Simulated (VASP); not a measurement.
# A VASP study of VN (Uakitite) (PBE + D3(BJ) + U): structure first, properties next, part 2 of 10

What structure does VN (Uakitite) take at this level, and what are its properties? Left out of this account: 1 further run (relaxation: it shows nothing beyond the runs told). The start is a cell from a database of measured crystal structures.

VASP 6.6.1, plane waves and PAW; the level of theory is named at each step.

So far. Step 2 (Magnetic order: ferromagnetic): The run ends ferromagnetic with a largest moment of 1.84 μB, and the mesh shows no gap.

**3. Magnetic order: antiferromagnetic, q = (0, 0, 1/2)**

This step: PBE with D3(BJ), DFT+U (V d 4 eV), spin-polarised from an antiferromagnetic start; plane waves and PAW (V_sv, N) (VASP 6.6.1).

System of this step: VN (Uakitite). Symmetry: Fm-3m, No. 225, cubic system. Conventional cell: a = 4.128 Å, b = 4.128 Å, c = 4.128 Å, α = 90.00°, β = 90.00°, γ = 90.00°. Nearest to V lie 6 N at 2.06 Å. N has 6 V at 2.06 Å nearest. Farther neighbours and most contacts between anions are not listed.

Next, a pattern with opposite moments, which needs a doubled cell; q is given in the reciprocal vectors of the primitive cell.

The input, INCAR:

```
SYSTEM = VN
PREC = Accurate
ENCUT = 520
EDIFF = 1E-06
NELM = 100
ISMEAR = 0
SIGMA = 0.05
LREAL = .FALSE.
ALGO = Normal
GGA = PE
IVDW = 12
NBANDS = 26
ISPIN = 2
MAGMOM = 2 -2 0 0
LDAU = .TRUE.
LDAUTYPE = 2
LDAUL = 2 -1
LDAUU = 4 0
LDAUJ = 0 0
LDAUPRINT = 1
LASPH = .TRUE.
LMAXMIX = 4
LORBIT = 11
LWAVE = .FALSE.
LCHARG = .FALSE.
KPAR = 4
ISIF = 2
```

The input, POSCAR:

```
VN
1.0
    0.0000000000      2.0640000000      2.0640000000
    2.0640000000      0.0000000000      2.0640000000
    4.1280000000      4.1280000000      0.0000000000
V N
2 2
Direct
    0.0000000000      0.0000000000      0.0000000000
    0.0000000000      0.0000000000      0.5000000000
    0.5000000000      0.5000000000      0.2500000000
    0.5000000000      0.5000000000      0.7500000000
```

The input, KPOINTS:

```
Automatic mesh
0
Gamma
9 9 9
0 0 0
```

PAW data sets: V_sv and N (PBE family, release 64).

Run with:

```sh
$ mpirun -np 4 vasp_std
```

The program printed:

```text
[banner, memory and clock lines left out]
running    4 mpi-ranks, on    1 nodes
 distrk:  each k-point on    1 cores,    4 groups
 distr:  one band on    1 cores,    1 groups

 POSCAR found type information on POSCAR V N
 POSCAR found :  2 types and       4 ions
 LDA part: xc-table for (Slater+PW92), standard interpolation
 POSCAR, INCAR and KPOINTS ok, starting setup
 FFT: planning ... GRIDC
 FFT: planning ... GRID_SOFT
 FFT: planning ... GRID
 WAVECAR not read
 entering main loop
       N       E                     dE             d eps       ncg     rms          rms(c)
DAV:   1     0.440776370999E+03    0.44078E+03   -0.20095E+04  8864   0.160E+03
DAV:   2    -0.836581842197E+01   -0.44914E+03   -0.43288E+03  9000   0.500E+02
DAV:   3    -0.404650546179E+02   -0.32099E+02   -0.31398E+02 10020   0.134E+02
DAV:   4    -0.412570069460E+02   -0.79195E+00   -0.78816E+00 10206   0.201E+01
DAV:   5    -0.412657065555E+02   -0.86996E-02   -0.86919E-02 10314   0.219E+00    0.415E+01
DAV:   6    -0.317497580253E+02    0.95159E+01   -0.70859E+01 10854   0.733E+01    0.152E+01
DAV:   7    -0.312270262883E+02    0.52273E+00   -0.15603E+01  9502   0.374E+01    0.136E+01
DAV:   8    -0.312989469629E+02   -0.71921E-01   -0.17853E+00  9462   0.870E+00    0.558E+00
DAV:   9    -0.315773972003E+02   -0.27845E+00   -0.21663E+00 10096   0.590E+00    0.221E+00
DAV:  10    -0.316826158787E+02   -0.10522E+00   -0.16738E-01 10008   0.375E+00    0.132E+00
DAV:  11    -0.317364448815E+02   -0.53829E-01   -0.71692E-02  9328   0.160E+00    0.742E-01
DAV:  12    -0.317486378335E+02   -0.12193E-01   -0.27042E-02 10454   0.974E-01    0.305E-01
DAV:  13    -0.317513403881E+02   -0.27026E-02   -0.31512E-03  9950   0.414E-01    0.242E-01
DAV:  14    -0.317520699586E+02   -0.72957E-03   -0.24350E-03  9524   0.250E-01    0.991E-02
DAV:  15    -0.317522267986E+02   -0.15684E-03   -0.41851E-04  9650   0.204E-01    0.642E-02
DAV:  16    -0.317522406827E+02   -0.13884E-04   -0.45947E-05 10406   0.611E-02    0.224E-02
DAV:  17    -0.317522424820E+02   -0.17993E-05   -0.51930E-05  9160   0.481E-02    0.128E-02
DAV:  18    -0.317522461197E+02   -0.36377E-05   -0.56001E-06  7558   0.179E-02    0.447E-03
DAV:  19    -0.317522463387E+02   -0.21908E-06   -0.25887E-06  5814   0.111E-02
   1 F= -.33579453E+02 E0= -.33579453E+02  d E =-.126486E-12  mag=    -0.0000
```

Elapsed: 84 s, on 4 MPI ranks of AMD EPYC 7R43, shared host; peak memory 0.98 GiB.

OUTCAR, selected parts (step 3):

```text
  LATTYP: Found a trigonal (rhomboedric) cell.
 ALAT       =     5.0557468291
 COS(alpha) =     0.8333333333

 Subroutine GETGRP returns: Found 12 space group operations
 (whereof 12 operations were pure point group operations)

The static configuration has the point symmetry D_3d.

 Found     85 irreducible k-points:

   k-points           NKPTS =     85   k-points in BZ     NKDIM =     85   number of bands    NBANDS=     26

   dimension x,y,z NGX =    24 NGY =   24 NGZ =   48
   dimension x,y,z NGXF=    48 NGYF=   48 NGZF=   96

   ENCUT  =  520.0 eV  38.22 Ry    6.18 a.u.   5.43  5.43 10.85*2*pi/ulx,y,z

   NELECT =      36.0000    total number of electrons

atom =   1  type =  1  l = 2

 onsite density matrix

spin component  1

  0.6231  0.2326 -0.0375  0.2326  0.0000
  0.2326  0.6231 -0.0188 -0.2326  0.0325
 -0.0375 -0.0188  0.2717 -0.0188  0.0000
  0.2326 -0.2326 -0.0188  0.6231 -0.0325
  0.0000  0.0325  0.0000 -0.0325  0.2717

spin component  2

  0.0806 -0.0014  0.0060 -0.0014 -0.0000
 -0.0014  0.0806  0.0030  0.0014 -0.0052
  0.0060  0.0030  0.2215  0.0030  0.0000
 -0.0014  0.0014  0.0030  0.0806  0.0052
 -0.0000 -0.0052  0.0000  0.0052  0.2215

 occupancies and eigenvectors

  o =  0.0788  v =  0.0000  0.0000  0.0000  0.0000  0.0000 -0.8063 -0.5084  0.0506 -0.2979 -0.0076      0.0000  0.0000  0.0000  0.0000  0.0000  0.0000  0.0000  0.0000  0.0000  0.0000
  o =  0.0788  v =  0.0000  0.0000  0.0000  0.0000  0.0000 -0.1215  0.6375  0.0076 -0.7591  0.0506      0.0000  0.0000  0.0000  0.0000  0.0000  0.0000  0.0000  0.0000  0.0000  0.0000
  o =  0.0834  v =  0.0000  0.0000  0.0000  0.0000  0.0000  0.5774 -0.5774  0.0000 -0.5774  0.0000      0.0000  0.0000  0.0000  0.0000  0.0000  0.0000  0.0000  0.0000  0.0000  0.0000
  o =  0.1578  v = -0.5774  0.5774 -0.0000  0.5774 -0.0000  0.0000  0.0000  0.0000  0.0000  0.0000      0.0000  0.0000  0.0000  0.0000  0.0000  0.0000  0.0000  0.0000  0.0000  0.0000
  o =  0.2219  v =  0.0000  0.0000  0.0000  0.0000  0.0000 -0.0418 -0.0215 -0.9985 -0.0203  0.0169      0.0000  0.0000  0.0000  0.0000  0.0000  0.0000  0.0000  0.0000  0.0000  0.0000
  o =  0.2219  v =  0.0000  0.0000  0.0000  0.0000  0.0000  0.0007 -0.0358  0.0169  0.0366  0.9985      0.0000  0.0000  0.0000  0.0000  0.0000  0.0000  0.0000  0.0000  0.0000  0.0000
  o =  0.2681  v = -0.0637 -0.0319 -0.9970 -0.0317  0.0018  0.0000  0.0000  0.0000  0.0000  0.0000      0.0000  0.0000  0.0000  0.0000  0.0000  0.0000  0.0000  0.0000  0.0000  0.0000
  o =  0.2681  v =  0.0001 -0.0551  0.0018  0.0552  0.9970  0.0000  0.0000  0.0000  0.0000  0.0000      0.0000  0.0000  0.0000  0.0000  0.0000  0.0000  0.0000  0.0000  0.0000  0.0000
  o =  0.8593  v = -0.8135 -0.4327  0.0779 -0.3807 -0.0029  0.0000  0.0000  0.0000  0.0000  0.0000      0.0000  0.0000  0.0000  0.0000  0.0000  0.0000  0.0000  0.0000  0.0000  0.0000
  o =  0.8593  v =  0.0300 -0.6895 -0.0029  0.7195 -0.0779  0.0000  0.0000  0.0000  0.0000  0.0000      0.0000  0.0000  0.0000  0.0000  0.0000  0.0000  0.0000  0.0000  0.0000  0.0000

atom =   2  type =  1  l = 2

 onsite density matrix

spin component  1

spin component  2

  0.6231  0.2326 -0.0375  0.2326  0.0000
  0.2326  0.6231 -0.0188 -0.2326  0.0325
 -0.0375 -0.0188  0.2717 -0.0188 -0.0000
  0.2326 -0.2326 -0.0188  0.6231 -0.0325
  0.0000  0.0325 -0.0000 -0.0325  0.2717

 occupancies and eigenvectors

  o =  0.0788  v = -0.7670 -0.6232  0.0482 -0.1438 -0.0174  0.0000  0.0000  0.0000  0.0000  0.0000      0.0000  0.0000  0.0000  0.0000  0.0000  0.0000  0.0000  0.0000  0.0000  0.0000
  o =  0.0788  v = -0.2768  0.5259  0.0174 -0.8026  0.0482  0.0000  0.0000  0.0000  0.0000  0.0000      0.0000  0.0000  0.0000  0.0000  0.0000  0.0000  0.0000  0.0000  0.0000  0.0000
  o =  0.0834  v = -0.5774  0.5774 -0.0000  0.5774  0.0000  0.0000  0.0000  0.0000  0.0000  0.0000      0.0000  0.0000  0.0000  0.0000  0.0000  0.0000  0.0000  0.0000  0.0000  0.0000
  o =  0.1578  v =  0.0000  0.0000  0.0000  0.0000  0.0000 -0.5774  0.5774  0.0000  0.5774 -0.0000      0.0000  0.0000  0.0000  0.0000  0.0000  0.0000  0.0000  0.0000  0.0000  0.0000
  o =  0.2219  v =  0.0418  0.0209  0.9987  0.0209  0.0000  0.0000  0.0000  0.0000  0.0000  0.0000      0.0000  0.0000  0.0000  0.0000  0.0000  0.0000  0.0000  0.0000  0.0000  0.0000
  o =  0.2219  v =  0.0000 -0.0362 -0.0000  0.0362  0.9987  0.0000  0.0000  0.0000  0.0000  0.0000      0.0000  0.0000  0.0000  0.0000  0.0000  0.0000  0.0000  0.0000  0.0000  0.0000
  o =  0.2681  v =  0.0000  0.0000  0.0000  0.0000  0.0000  0.0637  0.0310  0.9968  0.0326  0.0147      0.0000  0.0000  0.0000  0.0000  0.0000  0.0000  0.0000  0.0000  0.0000  0.0000
  o =  0.2681  v =  0.0000  0.0000  0.0000  0.0000  0.0000 -0.0009 -0.0556 -0.0147  0.0547  0.9968      0.0000  0.0000  0.0000  0.0000  0.0000  0.0000  0.0000  0.0000  0.0000  0.0000
  o =  0.8593  v =  0.0000  0.0000  0.0000  0.0000  0.0000 -0.0819  0.6604  0.0078 -0.7423  0.0776      0.0000  0.0000  0.0000  0.0000  0.0000  0.0000  0.0000  0.0000  0.0000  0.0000
  o =  0.8593  v =  0.0000  0.0000  0.0000  0.0000  0.0000 -0.8099 -0.4759  0.0776 -0.3340 -0.0078      0.0000  0.0000  0.0000  0.0000  0.0000  0.0000  0.0000  0.0000  0.0000  0.0000

 E-fermi :  11.2745

 spin component 1
 k-point     1 :       0.0000    0.0000    0.0000
  band No.  band energies     occupation
    ...
     14       9.0810      1.00000
     15       9.0813      1.00000
     16      10.0877      1.00000
     17      10.0877      1.00000
     18      10.0920      1.00000
     19      11.5095      0.00000
     20      12.5364      0.00000
     21      12.5366      0.00000
     22      14.5398      0.00000
     23      14.5399      0.00000
    ...

 k-point     2 :       0.1111    0.0000    0.0000
  band No.  band energies     occupation
    ...
     14       8.2507      1.00000
     15       8.6455      1.00000
     16       9.2232      1.00000
     17       9.9157      1.00000
     18      10.0364      1.00000
     19      11.8216      0.00000
     20      13.3957      0.00000
     21      13.5065      0.00000
     22      14.1323      0.00000
     23      14.6714      0.00000
    ...

 k-point     3 :       0.2222    0.0000    0.0000
  band No.  band energies     occupation
    ...
     14       7.1697      1.00000
     15       7.6411      1.00000
     16       8.0192      1.00000
     17       9.8812      1.00000
     18      10.1271      1.00000
     19      12.3473      0.00000
     20      13.4670      0.00000
     21      14.5268      0.00000
     22      14.7688      0.00000
     23      15.1721      0.00000
    ...

 k-point     4 :       0.3333    0.0000    0.0000
  band No.  band energies     occupation
    ...
     14       6.7987      1.00000
     15       7.1538      1.00000
     16       7.8999      1.00000
     17       9.4515      1.00000
     18      10.4856      1.00000
     19      12.7482      0.00000
     20      13.3936      0.00000
     21      14.4395      0.00000
     22      15.0814      0.00000
     23      15.6636      0.00000
    ...

 Edisp (eV)   -1.82721

  Total       5.83586     5.83586     5.83586    -0.38247     0.38247     0.38247
  in kB     265.84354   265.84354   265.84354   -17.42272    17.42272    17.42272
  external pressure =      265.84 kB  Pullay stress =        0.00 kB

  energy-cutoff  :      520.00
  volume of cell :       35.17
      direct lattice vectors                 reciprocal lattice vectors
     0.000000000  2.064000000  2.064000000    -0.242248062  0.242248062  0.242248062
     2.064000000  0.000000000  2.064000000     0.242248062 -0.242248062  0.242248062
     4.128000000  4.128000000  0.000000000     0.121124031  0.121124031 -0.121124031

 POSITION                                       TOTAL-FORCE (eV/Angst)
 -----------------------------------------------------------------------------------
      0.00000      0.00000      0.00000        -0.000000     -0.000000      0.000000
      2.06400      2.06400      0.00000        -0.000000     -0.000000      0.000000
      2.06400      2.06400      2.06400         0.000000      0.000000      0.000000
      4.12800      4.12800      2.06400        -0.000000     -0.000000     -0.000000
 -----------------------------------------------------------------------------------
    total drift:                                0.000000     -0.000000     -0.000000

  FREE ENERGIE OF THE ION-ELECTRON SYSTEM (eV)
  ---------------------------------------------------
  free  energy   TOTEN  =       -33.5794532692 eV

  energy  without entropy=      -33.5794532692  energy(sigma->0) =      -33.57945327

 total charge
# of ion       s       p       d       tot
------------------------------------------
    1        2.252   6.297   3.064  11.613
    2        2.252   6.297   3.064  11.613
    3        1.241   2.584   0.000   3.825
    4        1.241   2.584   0.000   3.825
--------------------------------------------------
tot          6.986  17.761   6.128  30.875

 magnetization (x)
# of ion       s       p       d       tot
------------------------------------------
    1        0.015   0.021   1.722   1.759
    2       -0.015  -0.021  -1.722  -1.759
    3        0.000   0.000   0.000   0.000
    4        0.000   0.000   0.000   0.000
--------------------------------------------------
tot          0.000   0.000   0.000   0.000

[... 6 further parts left out ...]
```

The gap is read on the k-mesh alone, so it is an upper bound where the band edges lie off the mesh. At this level the cell is under a pressure of 26.6 GPa, so at these settings it is away from equilibrium.

This step gave:

| Quantity | Value |
| --- | --- |
| electrons | 36 |
| bands | 26 |
| irreducible k-points | 85 |
| symmetry operations | 12 |
| free energy (TOTEN) | -33.58 eV |
| Fermi energy | 11.27 eV |
| pressure | 26.58 GPa |
| metallic | no |
| valence top at k | -0.2222, 0.2222, 0 |
| conduction bottom at k | 0, 0, 0 |
| least direct gap at k | 0, 0, 0 |
| gap on the k-mesh | 0.4663 eV |
| least direct gap on the k-mesh | 1.417 eV |

Spin moment in the PAW sphere by atom:

| atom | spin moment in the PAW sphere (μB) |
| --- | --- |
| V1 | 1.76 |
| V2 | -1.76 |
| N3 | 0.00 |
| N4 | 0.00 |

The energy lies -245.0 meV an atom from the first pattern. The run ends antiferromagnetic with a largest moment of 1.76 μB, and the mesh shows a gap of 0.47 eV.

(Continued in part 3 of 10.)

[Lines on the potential files, build, host, timing and source positions are cut from VASP's logs without a mark.]

[Logs are printed without paths, hosts, clocks, repeated set-up lines and the standing remarks that a program may print on its own settings, such as how far it seeks lower states.]

[Hosts, paths, dates, database ids (printed as entryN), source tags and the programs' standing remarks are cut or masked in the printed files.]

[A measured line is paired with the nearest computed mode of its activity, which favours agreement.]

[In band tables of VASP the shares of atoms and orbitals are scaled to a sum of 1 inside the atoms' spheres.]
